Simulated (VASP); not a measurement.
# O (I4_1/amd) in VASP: further runs

Runs on O. Level: r2SCAN. Tasks: single point.

All numbers are computed with VASP 6.6.1; they aren't measurements. Logs are shortened: lines on timing, memory, paths and dates and some standing lists are left out, and cuts for length are marked.

**1. The cell of the first run**

Symmetry: I4_1/amd, No. 141, tetragonal system. The conventional cell has a = 2.889 Å, b = 2.889 Å, c = 4.903 Å, α = 90.00°, β = 90.00°, γ = 90.00°. O (site symmetry -4m2) has 4 O at 1.89 Å within 2.5 Å.

**2. Single point, r2SCAN**

POSCAR reads:

```
O
1.0
    0.0000000000      2.0428541236      2.4514249483
    2.0428541236      0.0000000000      2.4514249483
    2.0428541236      2.0428541236      0.0000000000
O
2
Direct
    0.2500000000      0.2500000000      0.2500000000
    0.0000000000      0.0000000000      0.0000000000
```

INCAR.step1 reads:

```
SYSTEM = O
  ALGO = Normal
  EDIFF = 1E-4
  ENCUT = 520
  GGA = PE
  ISMEAR = 0
  LASPH = .True.
  LCHARG = .False.
  LREAL = .False.
  LWAVE = .True.
  NBANDS = 13
  NELM = 100
  PREC = Accurate
  SIGMA = 0.15
```

INCAR.step2 reads:

```
SYSTEM = O
  ALGO = Normal
  EDIFF = 1E-6
  ENCUT = 520
  ISIF = 2
  ISMEAR = 0
  ISTART = 1
  LASPH = .True.
  LCHARG = .True.
  LELF = .True.
  LMIXTAU = .True.
  LREAL = .False.
  LVHAR = .True.
  LWAVE = .False.
  METAGGA = R2SCAN
  NBANDS = 13
  NELM = 100
  PREC = Accurate
  SIGMA = 0.15
```

KPOINTS reads:

```
k-points
0
Gamma
  20 20 20
  0 0 0
```

Potentials or basis: VASP PAW PBE potentials, release 64 (O).

Run with:

```bash
$ cat potpaw_PBE.64/O/POTCAR > POTCAR
$ cp INCAR.step1 INCAR
$ mpirun -np 1 vasp_std > vasp.out
$ cp INCAR.step2 INCAR
$ mpirun -np 1 vasp_std > vasp.out
```

OUTCAR:

```text
SYSTEM = O
   EDIFF = 1E-6
   ENCUT = 520
   ISIF = 2
   ISMEAR = 0
   ISTART = 1
   LASPH = .True.
   LREAL = .False.
   METAGGA = R2SCAN
   NELM = 100
   PREC = Accurate

 ion  position               nearest neighbor table
   1  0.250  0.250  0.250-   2 1.89   2 1.89   2 1.89   2 1.89
   2  0.000  0.000  0.000-   1 1.89   1 1.89   1 1.89   1 1.89

  LATTYP: Found a body centered tetragonal cell.
 ALAT       =     2.8890320075
 C/A-ratio  =     1.6970562748

  Lattice vectors:

 A1 = (  -2.0428541236,   0.0000000000,   2.4514249483)
 A2 = (   2.0428541236,   0.0000000000,   2.4514249483)
 A3 = (   0.0000000000,   2.0428541236,  -2.4514249483)

Analysis of symmetry for initial positions (statically):
=====================================================================
 Subroutine PRICEL returns:
 Original cell was already a primitive cell.

 Routine SETGRP: Setting up the symmetry group for a
 body centered tetragonal supercell.

 Subroutine GETGRP returns: Found 16 space group operations
 (whereof  8 operations were pure point group operations)
 out of a pool of 16 trial point group operations.

The static configuration has the point symmetry D_2d.
 The point group associated with its full space group is D_4h.

Analysis of symmetry for dynamics (positions and initial velocities):
=====================================================================
 Subroutine PRICEL returns:
 Original cell was already a primitive cell.

 Routine SETGRP: Setting up the symmetry group for a
 body centered tetragonal supercell.

 Subroutine GETGRP returns: Found 16 space group operations
 (whereof  8 operations were pure point group operations)
 out of a pool of 16 trial point group operations.

The dynamic configuration has the point symmetry D_2d.
 The point group associated with its full space group is D_4h.

 Subroutine INISYM returns: Found 16 space group operations
 (whereof  8 operations are pure point group operations),
 and found     1 'primitive' translations

----------------------------------------------------------------------------------------

                                     Primitive cell

  volume of cell :      20.4608

  direct lattice vectors                    reciprocal lattice vectors
     0.000000000  2.042854124  2.451424948    -0.244755606  0.244755606  0.203963005
     2.042854124  0.000000000  2.451424948     0.244755606 -0.244755606  0.203963005
     2.042854124  2.042854124  0.000000000     0.244755606  0.244755606 -0.203963005

  length of vectors
     3.191040151  3.191040151  2.889032008     0.401760527  0.401760527  0.401760527

  position of ions in fractional coordinates (direct lattice)
     0.250000000  0.250000000  0.250000000
     0.000000000  0.000000000  0.000000000

  ion indices of the primitive-cell ions
   primitive index   ion index
                 1           1
                 2           2

----------------------------------------------------------------------------------------

 KPOINTS: k-points

Automatic generation of k-mesh.
 Grid dimensions read from file:
 generate k-points for:   20   20   20

 Generating k-lattice:

  Cartesian coordinates                     Fractional coordinates (reciprocal lattice)
    -0.012237780  0.012237780  0.010198150     0.050000000  0.000000000  0.000000000
     0.012237780 -0.012237780  0.010198150     0.000000000  0.050000000  0.000000000
     0.012237780  0.012237780 -0.010198150     0.000000000  0.000000000  0.050000000

  Length of vectors
     0.020088026  0.020088026  0.020088026

  Shift w.r.t. Gamma in fractional coordinates (k-lattice)
     0.000000000  0.000000000  0.000000000

 Subroutine IBZKPT returns following result:
 ===========================================

 Found    641 irreducible k-points:

 Following reciprocal coordinates:
            Coordinates               Weight
  0.000000  0.000000  0.000000      1.000000
  0.050000  0.000000  0.000000      8.000000
  0.100000 -0.000000  0.000000      8.000000
  0.150000  0.000000  0.000000      8.000000
  0.200000 -0.000000  0.000000      8.000000
  0.250000 -0.000000  0.000000      8.000000
[... 16 lines left out ...]
 -0.400000  0.050000  0.000000      8.000000
 -0.350000  0.050000  0.000000      8.000000
 [... further k-points ...]
   k-points           NKPTS =    641   k-points in BZ     NKDIM =    641   number of bands    NBANDS=     13
   number of dos      NEDOS =    301   number of ions     NIONS =      2
   total plane-waves  NPLWV =  13824
   dimension x,y,z NGX =    24 NGY =   24 NGZ =   24
   dimension x,y,z NGXF=    48 NGYF=   48 NGZF=   48
   ions per type =               2
   NGX,Y,Z   is equivalent  to a cutoff of  12.50, 12.50, 13.81 a.u.
   NGXF,Y,Z  is equivalent  to a cutoff of  25.01, 25.01, 27.62 a.u.
 SYSTEM =  O
   PREC   = accura    normal or accurate (medium, high low for compatibility)
   ISTART =      1    job   : 0-new  1-cont  2-samecut
   ICHARG =      0    charge: 1-file 2-atom 10-const
   ISPIN  =      1    spin polarized calculation?
   LNONCOLLINEAR =      F non collinear calculations
   LSORBIT =      F    spin-orbit coupling
   LASPH  =      T    aspherical Exc in radial PAW
   ENCUT  =  520.0 eV  38.22 Ry    6.18 a.u.   5.93  5.93  5.37*2*pi/ulx,y,z
   NELM   =    100;   NELMIN=  2; NELMDL=  0     # of ELM steps
   EDIFF  = 0.1E-05   stopping-criterion for ELM
   LREAL  =      F    real-space projection
   EDIFFG = 0.1E-04   stopping-criterion for IOM
   NSW    =      0    number of steps for IOM
   IBRION =     -1    ionic relax: 0-MD 1-quasi-New 2-CG
   NFREE  =      0    steps in history (QN), initial steepest desc. (CG)
   ISIF   =      2    stress and relaxation
   ISYM   =      2    0-nonsym 1-usesym 2-fastsym
   POTIM  = 0.5000    time-step for ionic-motion
   TEBEG  =    0.0;   TEEND  =   0.0 temperature during run
   PSTRESS=    0.0 pullay stress
   NELECT =      12.0000    total number of electrons
   NUPDOWN=      -1.0000    fix difference up-down
   EMIN   =  10.00;   EMAX   =-10.00  energy-range for DOS
   EFERMI =   0.00;   METHOD = LEGACY
   ISMEAR =     0;   SIGMA  =   0.15  broadening in eV -4-tet -1-fermi 0-gaus
   EFERMI_NEDOS =   21; number of points for ismear=-14 and -15
   IALGO  =     38    algorithm
   IMIX   =      4    mixing-type and parameters
     AMIX     =   0.40;   BMIX     =  1.00
     AMIX_MAG =   1.60;   BMIX_MAG =  1.00
  volume/ion in A,a.u.               =      10.23        69.04
  Fermi-wavevector in a.u.,A,eV,Ry     =   1.370337  2.589562 25.549351  1.877824
  Thomas-Fermi vector in A             =   2.496132
   LORBIT       =      0    0 simple, 1 ext, 2 COOP (PROOUT), +10 PAW based schemes
   METAGGA = R2SCAN    functional components
   LHFCALC =     F    Hartree Fock is set to
   AEXX    =    0.0000 exact exchange contribution
   IVDW    =     0    specifies the selected vdW correction
   LEPSILON=     F    determine dielectric tensor
   LRPA    =     F    only Hartree local field effects (RPA)
 non-spin polarized calculation
 Gauss-broadening in eV      SIGMA  =   0.15
  energy-cutoff  :      520.00
  volume of cell :       20.46
 maximum number of plane-waves:       574
   NGX = 11   NGY = 11   NGZ = 11

 number of electron      11.9999997 magnetization

 Free energy of the ion-electron system (eV)
  ---------------------------------------------------
  ext. energy  EPLUGINS =         0.00000000
  ---------------------------------------------------
  free energy    TOTEN  =        -7.59573991 eV

  energy without entropy =       -7.58094930  energy(sigma->0) =       -7.58834461

 E-fermi :   0.4282     XC(G=0): -10.9596

 val. band max:        0.4263568169   @ k =   0.3000   0.1500   0.0500
 cond. band min:       0.4304483830   @ k =  -0.4000   0.1500   0.1000
 fundamental gap:      0.0040915661
 Fermi energy:         0.4281856500

 k-point     1 :       0.0000    0.0000    0.0000
  band No.  band energies     occupation
      1     -22.4722      2.00000
      2     -14.2008      2.00000
      3      -4.5526      2.00000
      4      -3.0747      2.00000
      5      -3.0747      2.00000
      6      -0.5463      2.00000
      7      -0.5463      2.00000
      8       0.6818      0.01678
      9      10.9811      0.00000
     10      21.7963      0.00000
     11      22.8819      0.00000
     12      27.0424      0.00000
     13      27.0424      0.00000

 k-point     2 :       0.0500    0.0000    0.0000
  band No.  band energies     occupation
      1     -22.4409      2.00000
      2     -14.2578      2.00000
      3      -4.5610      2.00000
      4      -3.1266      2.00000
      5      -3.1047      2.00000
      6      -0.5378      2.00000
      7      -0.5051      2.00000
      8       0.7223      0.00555
      9      11.0718      0.00000
     10      21.4162      0.00000
     11      23.3876      0.00000
     12      26.5096      0.00000
     13      26.6260      0.00000

 k-point     3 :       0.1000   -0.0000    0.0000
  band No.  band energies     occupation
      1     -22.3476      2.00000
      2     -14.4241      2.00000
      3      -4.5902      2.00000
      4      -3.2751      2.00000
      5      -3.1868      2.00000
      6      -0.5002      2.00000
      7      -0.3910      2.00000
      8       0.8339      0.00013
      9      11.3301      0.00000
     10      20.8654      0.00000
     11      24.2844      0.00000
     12      25.5215      0.00000
     13      25.8671      0.00000
[... 305 lines left out ...]
 k-point    23 :      -0.4000    0.0500    0.0000
  band No.  band energies     occupation
      1     -20.7787      2.00000
      2     -16.7557      2.00000
      3      -5.5728      2.00000
      4      -4.4658      2.00000
      5      -3.8313      2.00000
      6       0.6197      0.07105
      7       0.7479      0.00257
      8       1.7398      0.00000
      9      14.4886      0.00000
     10      17.8913      0.00000
     11      21.0890      0.00000
     12      23.0062      0.00000
     13      28.7365      0.00000

 k-point    24 :      -0.3500    0.0500    0.0000
  band No.  band energies     occupation
      1     -21.0254      2.00000
      2     -16.4161      2.00000
      3      -5.5074      2.00000
      4      -4.3290      2.00000
      5      -3.7460      2.00000
      6       0.4624      0.74708
      7       0.4950      0.52867
      8       1.7492      0.00000
      9      14.0698      0.00000
     10      18.6164      0.00000
     11      21.1959      0.00000
     12      23.0208      0.00000
     13      27.9887      0.00000

 [... further k-points ...]

------------------------ aborting loop because EDIFF is reached ----------------------------------------

  FORCE on cell =-STRESS in cart. coord.  units (eV):
  Direction    XX          YY          ZZ          XY          YZ          ZX
  --------------------------------------------------------------------------------------
  -------------------------------------------------------------------------------------
  Total       -0.9275167     -0.9275167      0.4037536      0.0000000      0.0000000      0.0000000
  in kB      -72.6288211    -72.6288211     31.6157605      0.0000000      0.0000000      0.0000000
  external PRESSURE =     -37.8806272 kB  Pullay stress =       0.0000000 kB

 VOLUME and BASIS-vectors are now :
 -----------------------------------------------------------------------------
  energy-cutoff  :      520.00
  volume of cell :       20.46
      direct lattice vectors                 reciprocal lattice vectors
     0.000000000  2.042854124  2.451424948    -0.244755606  0.244755606  0.203963005
     2.042854124  0.000000000  2.451424948     0.244755606 -0.244755606  0.203963005
     2.042854124  2.042854124  0.000000000     0.244755606  0.244755606 -0.203963005

 POSITION                                       TOTAL-FORCE (eV/Angst)
 -----------------------------------------------------------------------------------
      1.02143      1.02143      1.22571         0.000000      0.000000      0.000000
      0.00000      0.00000      0.00000        -0.000000     -0.000000      0.000000
 -----------------------------------------------------------------------------------
    total drift:                               -0.000000      0.000000      0.000000

  FREE ENERGIE OF THE ION-ELECTRON SYSTEM (eV)
  ---------------------------------------------------
  free  energy   TOTEN  =        -7.5957399093 eV

  energy  without entropy=       -7.5809493045  energy(sigma->0) =       -7.58834461
```

Run time: 2 min. Hardware: 1 thread of Intel Xeon 6975P-C (Granite Rapids), shared host; peak memory 0.23 GiB.

What came out:

* Free energy: -7.5957 eV
* Pressure: -3.8 GPa
* Band gap on the k mesh: zero (bands 6 and 7 overlap by 1.39 eV)

Stress tensor (GPa, compression positive):
```
-7.26  0.00  0.00
 0.00 -7.26  0.00
 0.00  0.00  3.16
```

Caveat: the stress differs along the axes, from -7 to 3 GPa; the PAW data sets were made with another functional, which shifts forces and pressure a little.

(Continued in part 2 of 2.)
